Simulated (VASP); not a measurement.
# B16WN18 (a cell with a defect) in VASP: further runs, part 2 of 2

VASP 6.6.1.

## 3. Single point, PBE, collinear spin

File INCAR:

```
SYSTEM = B16WN18
PREC = Accurate ; ENCUT = 520
EDIFF = 1E-6 ; ISMEAR = 0
SIGMA = 0.01 ; LREAL = Auto
LASPH = .True. ; NELM = 200
ALGO = Normal ; ISIF = 2
LWAVE = .False. ; LCHARG = .False.
ISPIN = 2 ; MAGMOM = 0.01 0 0.01 0 0.01 0.02 0.01 0 0 0.01 0 0.01 0 0.01 0 0.01 0.48 0.03 0.02 0.04 0 0.04 0 0 0.02 0.08 0.01 0.02 0 0.02 0 0.39 0 0.01 0
LORBIT = 11 ; NUPDOWN = 3.0
LMAXMIX = 4 ; GGA = PE
NELECT = 153.0 ; NBANDS = 103
GGA_COMPAT = .False.
```

File KPOINTS:

```
Automatic mesh
0
Gamma
  1 1 1
  0.25 0.25 0.25
```

File POSCAR:

```
B16WN18
1.0
    7.4650312800      0.0000000000      0.0000000000
   -3.7325156400      6.4649067300      0.0000000000
    0.0000000000      0.0000000000      6.4954828800
B W N
16 1 18
Direct
    0.1325812381      0.2350159282      0.2465126327
    0.1340528560      0.5677894159      0.2543814085
    0.1792700393      0.4357667400      0.7840859292
    0.1330811740      0.9002269712      0.2331380031
    0.1916518916      0.7629452392      0.7496482134
    0.4701959544      0.2365723173      0.2115205805
    0.5287209817      0.0784676358      0.6864742292
    0.4679291224      0.5677201446      0.2527883891
    0.4683755592      0.9016603154      0.2402804301
    0.5206679274      0.7435405948      0.7769947876
    0.8004610595      0.2337394712      0.2440613049
    0.8503742346      0.0914495042      0.7790280040
    0.8004412156      0.5678646592      0.2456037255
    0.8508537743      0.4231516999      0.7271163972
    0.8004152805      0.9008542559      0.2572136836
    0.8687735309      0.7690457148      0.7835589090
    0.3097848714      0.1974518898      0.8299389130
    0.0609999443      0.2194154561      0.8270132204
    0.2426088741      0.1242997596      0.2090745650
    0.0756534538      0.5423431079      0.7237170493
    0.2445202006      0.4567078812      0.2627791982
    0.0931744091      0.8782915968      0.7996777240
    0.2450157771      0.7908805929      0.2425615779
    0.4287911404      0.1829553248      0.5985787791
    0.5800270330      0.1226304798      0.2199603669
    0.3981629214      0.5251813213      0.8161626342
    0.5793124909      0.4586733791      0.2392985813
    0.4157524451      0.8590035267      0.7333585625
    0.5779589697      0.7904593145      0.2580864375
    0.7459988625      0.1994398393      0.7223413493
    0.9108109330      0.1230069648      0.2626044882
    0.7682635019      0.5528240759      0.7484246863
    0.9115769786      0.4568724777      0.2443952762
    0.7461695259      0.8685453924      0.7863891064
    0.9120162678      0.7907625718      0.2532308568
```

Potentials or basis: VASP PAW PBE potentials, release 64 (B, W_sv, N).

Run with:

```console
$ cat potpaw_PBE.64/B/POTCAR potpaw_PBE.64/W_sv/POTCAR potpaw_PBE.64/N/POTCAR > POTCAR
$ mpirun -np 1 vasp_std > vasp.out
```

OUTCAR:

```text
SYSTEM = B16WN18
   PREC = Accurate
   ENCUT = 520
   EDIFF = 1E-6
   ISMEAR = 0
   LREAL = Auto
   LASPH = .True.
   NELM = 200
   ISIF = 2
   ISPIN = 2
   LORBIT = 11
   NUPDOWN = 3.0
   GGA = PE
   NELECT = 153.0

 ion  position               nearest neighbor table
   1  0.133  0.235  0.247-  21 1.44  31 1.44  19 1.45
   2  0.134  0.568  0.254-  21 1.43  33 1.44  23 1.44
   3  0.179  0.436  0.784-  20 1.41  18 1.43  26 1.44  17 2.44
   4  0.133  0.900  0.233-  23 1.43  35 1.44  19 1.46
   5  0.192  0.763  0.750-  22 1.42  20 1.44  28 1.46
   6  0.470  0.237  0.212-  27 1.45  25 1.45  19 1.47  17 2.70
   7  0.529  0.078  0.686-  30 1.43  24 1.44  28 1.45  17 2.40
   8  0.468  0.568  0.253-  27 1.43  29 1.44  21 1.45
   9  0.468  0.902  0.240-  29 1.43  25 1.43  23 1.44
  10  0.521  0.744  0.777-  26 1.44  28 1.45  34 1.46
  11  0.800  0.234  0.244-  25 1.43  31 1.43  33 1.44
  12  0.850  0.091  0.779-  18 1.41  30 1.42  34 1.44
  13  0.800  0.568  0.246-  27 1.43  33 1.44  35 1.44
  14  0.851  0.423  0.727-  32 1.39  30 1.45  20 1.45
  15  0.800  0.901  0.257-  35 1.43  31 1.44  29 1.44
[... 1380 lines left out ...]
  external PRESSURE =     143.8021035 kB  Pullay stress =       0.0000000 kB

 VOLUME and BASIS-vectors are now :
 -----------------------------------------------------------------------------
  energy-cutoff  :      520.00
  volume of cell :      313.48
      direct lattice vectors                 reciprocal lattice vectors
     7.465031280  0.000000000  0.000000000     0.133957912  0.077340636  0.000000000
    -3.732515640  6.464906730  0.000000000     0.000000000  0.154681273  0.000000000
     0.000000000  0.000000000  6.495482880     0.000000000  0.000000000  0.153953142

 POSITION                                       TOTAL-FORCE (eV/Angst)
 -----------------------------------------------------------------------------------
      0.11252      1.51936      1.60122        -0.175338      0.038586      0.056359
     -1.11857      3.67071      1.65233        -0.188692      0.127258      0.003284
     -0.28825      2.81719      5.09302         0.172307      0.060924      0.062264
     -2.36666      5.81988      1.51434        -0.140729      0.069077     -0.043318
     -1.41702      4.93237      4.86933         0.080644     -0.135592     -0.034967
      2.62702      1.52942      1.37393        -0.127296      0.027009      0.073180
[... 27 lines left out ...]
      2.32832      5.61506      5.10798        -0.064273      0.019670     -0.003890
      3.85670      5.11221      1.64486         0.170449     -0.092153      0.034097
 -----------------------------------------------------------------------------------
    total drift:                                0.003652     -0.002513      0.001144

  FREE ENERGIE OF THE ION-ELECTRON SYSTEM (eV)
  ---------------------------------------------------
  free  energy   TOTEN  =      -297.9934484313 eV

  energy  without entropy=     -297.9934484313  energy(sigma->0) =     -297.99344843

 total charge

# of ion       s       p       d       tot
------------------------------------------
    1        0.754   1.445   0.000   2.200
    2        0.756   1.448   0.000   2.204
    3        0.771   1.504   0.000   2.276
    4        0.754   1.435   0.000   2.189
    5        0.760   1.456   0.000   2.217
    6        0.737   1.420   0.000   2.156
[... 27 lines left out ...]
   34        1.229   2.796   0.000   4.025
   35        1.232   2.817   0.000   4.049
--------------------------------------------------
tot         36.767  79.453   3.447 119.668

 magnetization (x)

# of ion       s       p       d       tot
------------------------------------------
    1        0.001   0.012   0.000   0.013
    2        0.000   0.002   0.000   0.002
    3        0.006   0.014   0.000   0.020
    4        0.000   0.004   0.000   0.004
    5        0.003   0.012   0.000   0.016
    6        0.002   0.031   0.000   0.033
[... 27 lines left out ...]
   34        0.001   0.016   0.000   0.018
   35       -0.000   0.000   0.000   0.000
--------------------------------------------------
tot          0.127   1.034   0.993   2.154
```

OSZICAR:

```text
N       E                     dE             d eps       ncg     rms          rms(c)
DAV:   1     0.939712388696E+03    0.93971E+03   -0.80093E+04  2568   0.142E+03
DAV:   2    -0.249304327664E+03   -0.11890E+04   -0.11310E+04  2966   0.356E+02
DAV:   3    -0.332546187556E+03   -0.83242E+02   -0.82158E+02  2921   0.971E+01
DAV:   4    -0.334312443983E+03   -0.17663E+01   -0.17602E+01  3008   0.146E+01
DAV:   5    -0.334348032301E+03   -0.35588E-01   -0.35557E-01  2960   0.203E+00    0.484E+01
DAV:   6    -0.301395609573E+03    0.32952E+02   -0.10155E+02  2736   0.330E+01    0.174E+01
DAV:   7    -0.299294076232E+03    0.21015E+01   -0.21240E+01  2816   0.155E+01    0.161E+01
DAV:   8    -0.298105787506E+03    0.11883E+01   -0.20986E+00  2768   0.574E+00    0.790E+00
DAV:   9    -0.297990597036E+03    0.11519E+00   -0.10742E+00  2808   0.325E+00    0.185E+00
DAV:  10    -0.297991138000E+03   -0.54096E-03   -0.10071E-01  2816   0.110E+00    0.803E-01
DAV:  11    -0.297991044676E+03    0.93324E-04   -0.16347E-02  2808   0.465E-01    0.338E-01
DAV:  12    -0.297992628041E+03   -0.15834E-02   -0.67144E-03  2880   0.275E-01    0.172E-01
DAV:  13    -0.297993105752E+03   -0.47771E-03   -0.13471E-03  2872   0.143E-01    0.762E-02
DAV:  14    -0.297993384070E+03   -0.27832E-03   -0.48414E-04  2752   0.762E-02    0.462E-02
DAV:  15    -0.297993429214E+03   -0.45144E-04   -0.72783E-05  2888   0.346E-02    0.265E-02
DAV:  16    -0.297993443185E+03   -0.13972E-04   -0.25214E-05  2752   0.180E-02    0.104E-02
DAV:  17    -0.297993447499E+03   -0.43137E-05   -0.63792E-06  2872   0.900E-03    0.437E-03
DAV:  18    -0.297993448431E+03   -0.93228E-06   -0.10537E-06  1776   0.389E-03
   1 F= -.29799345E+03 E0= -.29799345E+03  d E =-.513958E-12  mag=     3.0000
```

stdout:

```text
POSCAR found type information on POSCAR B W N
 POSCAR found :  3 types and      35 ions
 scaLAPACK will be used
 LDA part: xc-table for (Slater+PW92), standard interpolation
 POSCAR, INCAR and KPOINTS ok, starting setup
 FFT: planning ... GRIDC
 FFT: planning ... GRID_SOFT
 FFT: planning ... GRID
 WAVECAR not read
 entering main loop
 the old and the new charge density differ
 old charge density:   152.00000 new  153.00000
    0.484E+01
```

Wall time 9.6 min (1 thread of Intel Xeon Platinum 8488C (Sapphire Rapids), shared host); peak memory 0.64 GiB.

What came out:

| Quantity | Value |
| --- | --- |
| Free energy | -297.9934 eV |
| Largest force | 0.534 eV/Å |
| Net moment | 3.00 μB per cell |
| Site moments | B +0.01, +0.00, +0.02, +0.03 (each value once); W +1.09; N +0.03, +0.02, +0.05, +0.00, +0.01, +0.07, -0.00, +0.51 (each value once) μB |
| Valence electrons inside the program's atomic spheres | B 2.20, 2.28, 2.19, 2.22, 2.16, 2.23, 2.21, 2.15, 2.26 (each value once); W 12.21; N 4.02, 4.04, 3.92, 3.85, 3.90, 4.05, 4.01, 4.03 (each value once) |

Forces in eV/Å, atoms in the order of the input:
```
B   -0.175  0.039  0.056
B   -0.189  0.127  0.003
B    0.172  0.061  0.062
B   -0.141  0.069 -0.043
B    0.081 -0.136 -0.035
B   -0.127  0.027  0.073
B    0.128 -0.025  0.041
B   -0.172  0.097 -0.016
B   -0.195  0.106 -0.013
B    0.139 -0.259  0.056
B   -0.183  0.069 -0.037
B    0.174 -0.014  0.055
B   -0.145  0.092  0.037
B    0.174  0.039 -0.034
B   -0.184  0.088 -0.001
B    0.004  0.046 -0.167
W   -0.078  0.073  0.523
N   -0.160 -0.069 -0.122
N    0.115 -0.017 -0.076
N   -0.281  0.051  0.070
N    0.162 -0.086 -0.019
N   -0.057  0.042 -0.049
N    0.143 -0.125  0.019
N    0.067  0.043 -0.337
N    0.156 -0.043  0.042
N   -0.061  0.020 -0.047
N    0.150 -0.063  0.004
N   -0.101  0.163 -0.031
N    0.209 -0.118  0.025
N   -0.161 -0.011 -0.082
N    0.218 -0.050 -0.008
N    0.053 -0.086  0.024
N    0.161 -0.080 -0.004
N   -0.064  0.020 -0.004
N    0.170 -0.092  0.034
```

Caveat: the k points lie up to 0.97 Å⁻¹ apart; the cell carries a net charge on a neutralising background, which shifts energy and pressure; the cell is charged against a uniform background, so pressure and absolute levels hang on convention; the moment is held away from its start; the total moment is fixed, so each spin has its own Fermi level.

## 4. Single point, PBE, collinear spin

File INCAR:

```
SYSTEM = B16WN18
ALGO = Normal
EDIFF = 1E-6
ENCUT = 520
GGA = PE
GGA_COMPAT = .False.
ISIF = 2
ISMEAR = 0
ISPIN = 2
LASPH = .True.
LCHARG = .True.
LELF = .True.
LMAXMIX = 4
LORBIT = 11
LREAL = Auto
LVHAR = .True.
LWAVE = .False.
MAGMOM = 0 0 0.02 0 0.01 0 0.01 0 0 0 0 0 0 0.01 0 0 0.32 0 0 0.05 0 0.04 0 -0.02 0 0.09 0 0.01 0 0.01 0 0.39 0 0.02 0
NBANDS = 103
NELM = 200
NUPDOWN = 2.0
PREC = Accurate
SIGMA = 0.01
```

KPOINTS is that of step 3.

File POSCAR:

```
B16WN18
1.0
    7.4650312800      0.0000000000      0.0000000000
   -3.7325156400      6.4649067300      0.0000000000
    0.0000000000      0.0000000000      6.4954828800
B W N
16 1 18
Direct
    0.1502765927      0.2715648839      0.2367774183
    0.1502686614      0.6026860809      0.2588488311
    0.1654190717      0.4003933393      0.7404661296
    0.1496280868      0.9334051130      0.2362468885
    0.1725357065      0.7280664033      0.7712790362
    0.4877590312      0.2714213800      0.2421461371
    0.5116216605      0.0401338140      0.6986823160
    0.4842604047      0.6026748144      0.2609373257
    0.4843864759      0.9360556628      0.2401253872
    0.5031089817      0.7075404889      0.7753293142
    0.8179940527      0.2703550562      0.2389728893
    0.8353406745      0.0500526063      0.7406861410
    0.8175270603      0.6029189686      0.2602267792
    0.8318107757      0.3865384629      0.7452845914
    0.8172961931      0.9358457826      0.2483421210
    0.8488880933      0.7297567905      0.7954786037
    0.2816935238      0.1657894718      0.8279808088
    0.0543271983      0.1774714516      0.7163649646
    0.2629083748      0.1597657877      0.1989968972
    0.0558975918      0.5081788535      0.7386293764
    0.2608965864      0.4912548399      0.2619776108
    0.0730874076      0.8432674825      0.8197984757
    0.2619304761      0.8256256205      0.2505317166
    0.4143307667      0.1477198801      0.6119042125
    0.5959098819      0.1589789143      0.2249601985
    0.3798558350      0.4864229774      0.7970972570
    0.5948874100      0.4919551867      0.2628952356
    0.3963214656      0.8235759570      0.7481392066
    0.5947208513      0.8254922016      0.2538230095
    0.7291221588      0.1629240233      0.7298934217
    0.9285674741      0.1588894030      0.2351469085
    0.7461582029      0.5100860958      0.7957771978
    0.9280954593      0.4920698352      0.2539841477
    0.7286389110      0.8303671490      0.7721902022
    0.9289733419      0.8263107817      0.2600792423
```

Potentials or basis: VASP PAW PBE potentials, release 64 (B, W_sv, N).

Run with:

```console
$ cat potpaw_PBE.64/B/POTCAR potpaw_PBE.64/W_sv/POTCAR potpaw_PBE.64/N/POTCAR > POTCAR
$ mpirun -np 1 vasp_std > vasp.out
```

OUTCAR:

```text
SYSTEM = B16WN18
   EDIFF = 1E-6
   ENCUT = 520
   GGA = PE
   ISIF = 2
   ISMEAR = 0
   ISPIN = 2
   LASPH = .True.
   LORBIT = 11
   LREAL = Auto
   NELM = 200
   NUPDOWN = 2.0
   PREC = Accurate

 ion  position               nearest neighbor table
   1  0.150  0.272  0.237-  21 1.43  31 1.43  19 1.47
   2  0.150  0.603  0.259-  21 1.44  33 1.44  23 1.44
   3  0.165  0.400  0.740-  20 1.40  26 1.44  18 1.45  17 2.38
   4  0.150  0.933  0.236-  23 1.43  35 1.44  19 1.48
   5  0.173  0.728  0.771-  22 1.42  20 1.44  28 1.46
   6  0.488  0.271  0.242-  25 1.43  27 1.43  19 1.48
   7  0.512  0.040  0.699-  30 1.42  28 1.44  24 1.44  17 2.48
   8  0.484  0.603  0.261-  27 1.43  29 1.44  21 1.44
   9  0.484  0.936  0.240-  29 1.43  23 1.44  25 1.44
  10  0.503  0.708  0.775-  26 1.44  28 1.45  34 1.46
  11  0.818  0.270  0.239-  31 1.44  33 1.44  25 1.44
  12  0.835  0.050  0.741-  30 1.42  18 1.43  34 1.44
  13  0.818  0.603  0.260-  33 1.43  27 1.44  35 1.44
  14  0.832  0.387  0.745-  32 1.40  30 1.45  20 1.45
  15  0.817  0.936  0.248-  35 1.43  29 1.44  31 1.44
  16  0.849  0.730  0.795-  32 1.42  34 1.44  22 1.46
  17  0.282  0.166  0.828-  24 1.76  18 1.89  22 2.12  26 2.13   3 2.38  19 2.41   7 2.48
[... 1381 lines left out ...]
  energy-cutoff  :      520.00
  volume of cell :      313.48
      direct lattice vectors                 reciprocal lattice vectors
     7.465031280  0.000000000  0.000000000     0.133957912  0.077340636  0.000000000
    -3.732515640  6.464906730  0.000000000     0.000000000  0.154681273  0.000000000
     0.000000000  0.000000000  6.495482880     0.000000000  0.000000000  0.153953142

 POSITION                                       TOTAL-FORCE (eV/Angst)
 -----------------------------------------------------------------------------------
      0.10820      1.75564      1.53798        -0.173785      0.064737      0.055781
     -1.12777      3.89631      1.68135        -0.157472      0.156758      0.002883
     -0.25962      2.58851      4.80969         0.142410      0.116296      0.019713
     -2.36697      6.03438      1.53454        -0.141506      0.072949     -0.036265
     -1.42953      4.70688      5.00983         0.058324     -0.130928     -0.072457
      2.62805      1.75471      1.57286        -0.144676      0.059486     -0.021786
[... 27 lines left out ...]
      2.33995      5.36825      5.01575        -0.082254      0.044799     -0.024778
      3.85060      5.34202      1.68934         0.135335     -0.062259      0.003824
 -----------------------------------------------------------------------------------
    total drift:                                0.004699      0.001079     -0.000371

  FREE ENERGIE OF THE ION-ELECTRON SYSTEM (eV)
  ---------------------------------------------------
  free  energy   TOTEN  =      -303.5150608597 eV

  energy  without entropy=     -303.5150608597  energy(sigma->0) =     -303.51506086

 total charge

# of ion       s       p       d       tot
------------------------------------------
    1        0.752   1.430   0.000   2.183
    2        0.754   1.444   0.000   2.198
    3        0.765   1.485   0.000   2.250
    4        0.748   1.411   0.000   2.160
    5        0.754   1.442   0.000   2.196
    6        0.747   1.413   0.000   2.160
[... 27 lines left out ...]
   34        1.229   2.792   0.000   4.021
   35        1.231   2.809   0.000   4.039
--------------------------------------------------
tot         36.741  79.052   3.456 119.249

 magnetization (x)

# of ion       s       p       d       tot
------------------------------------------
    1        0.001   0.004   0.000   0.005
    2        0.000   0.001   0.000   0.001
    3        0.010   0.017   0.000   0.027
    4        0.001   0.003   0.000   0.003
    5        0.003   0.013   0.000   0.015
    6        0.000   0.002   0.000   0.002
[... 27 lines left out ...]
   34        0.001   0.016   0.000   0.017
   35        0.000  -0.000   0.000  -0.000
--------------------------------------------------
tot          0.073   0.789   0.673   1.536
```

stdout:

```text
POSCAR found type information on POSCAR B W N
 POSCAR found :  3 types and      35 ions
 scaLAPACK will be used
 LDA part: xc-table for (Slater+PW92), standard interpolation
 POSCAR, INCAR and KPOINTS ok, starting setup
 FFT: planning ... GRIDC
 FFT: planning ... GRID_SOFT
 FFT: planning ... GRID
 WAVECAR not read
 entering main loop
```

Wall time 10 min (1 thread of Intel Xeon Platinum 8488C (Sapphire Rapids), shared host); peak memory 0.63 GiB.

Results:

```
Free energy                                           : -303.5151 eV
Pressure                                              : 9.4 GPa
Largest force                                         : 0.636 eV/Å
Net moment                                            : 2.00 μB per cell
Site moments                                          : B +0.01, +0.00, +0.03 (each value once); W +0.71; N -0.00, +0.05, +0.00, +0.06, -0.01, +0.07, +0.01, +0.51, +0.02 (each value once) μB
Valence electrons inside the program's atomic spheres : B 2.18, 2.20, 2.25, 2.16, 2.23, 2.19, 2.14, 2.21 (each value once); W 12.22; N 3.98, 4.04, 3.91, 3.85, 3.90, 4.01, 4.05, 3.83, 4.02 (each value once)
```

Forces on the atoms (eV/Å):
```
B   -0.174  0.065  0.056
B   -0.157  0.157  0.003
B    0.142  0.116  0.020
B   -0.142  0.073 -0.036
B    0.058 -0.131 -0.072
B   -0.145  0.059 -0.022
B    0.032 -0.106  0.026
B   -0.169  0.084 -0.005
B   -0.179  0.102 -0.005
B    0.089 -0.251  0.102
B   -0.181  0.072 -0.011
B    0.234 -0.137 -0.030
B   -0.151  0.088  0.040
B    0.256  0.108 -0.044
B   -0.164  0.102 -0.005
B    0.099  0.006 -0.129
W    0.106  0.313  0.543
N   -0.257 -0.075 -0.149
N    0.105 -0.056 -0.014
N   -0.273 -0.010  0.068
N    0.194 -0.083 -0.029
N   -0.059  0.039 -0.046
N    0.144 -0.146  0.017
N    0.100 -0.019 -0.417
N    0.184 -0.068  0.009
N   -0.101 -0.106 -0.077
N    0.132 -0.083  0.031
N   -0.081  0.178  0.009
N    0.194 -0.085  0.027
N   -0.201  0.110  0.084
N    0.176 -0.095  0.011
N   -0.013 -0.099  0.059
N    0.148 -0.107  0.006
N   -0.082  0.045 -0.025
N    0.135 -0.062  0.004
```

Stress tensor (GPa, compression positive):
```
16.97 -3.55 -0.15
-3.55  6.52  0.35
-0.15  0.35  4.71
```

Caveat: the k points lie up to 0.97 Å⁻¹ apart; the moment is held away from its start; the total moment is fixed, so each spin has its own Fermi level.
